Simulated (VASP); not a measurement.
A run of VASP 6.6.1:

INCAR

```
SYSTEM = SrMg3
ALGO = Fast
EDIFF = 1E-7
EDIFFG = -0.01
ENCUT = 600
GGA = PE
IBRION = 2
ISIF = 3
ISMEAR = -1
LASPH = .True.
LCHARG = .False.
LREAL = .False.
LWAVE = .False.
NELM = 60
NSW = 40
PREC = Accurate
SIGMA = 0.05
```

The input KPOINTS:

```
k-points
0
Gamma
  6 4 3
  0 0 0
```

File POSCAR:

```
SrMg3
1.0
    3.4819150000      0.0000000000      0.0000000000
    0.0000000000      5.4448420000      0.0000000000
    0.0000000000      0.0000000000      6.3034160000
Sr Mg
1 3
Direct
    0.5000000000      0.0000000000      0.1617390000
    0.5000000000      0.5000000000      0.8085480000
    0.0000000000      0.5000000000      0.3733820000
    0.0000000000      0.0000000000      0.6563310000
```

Potentials or basis: VASP PAW PBE potentials, release 64 (Sr_sv, Mg_pv).

The run is started by

```bash
$ cat potpaw_PBE.64/Sr_sv/POTCAR potpaw_PBE.64/Mg_pv/POTCAR > POTCAR
$ mpirun -np 1 vasp_std > vasp.out
```

Hardware: 1 thread of Intel(R) Xeon(R) Platinum 8259CL CPU @ 2.50GHz (Skylake/Cascade Lake), on a shared host.

Problem. How long does it take, and how much memory?

Solution. Wall time 15 min on 1 thread of Intel(R) Xeon(R) Platinum 8259CL CPU @ 2.50GHz (Skylake/Cascade Lake) (shared host), peak memory 0.31 GiB. Counts: scf iterations 184, k points 24, ion steps 12.
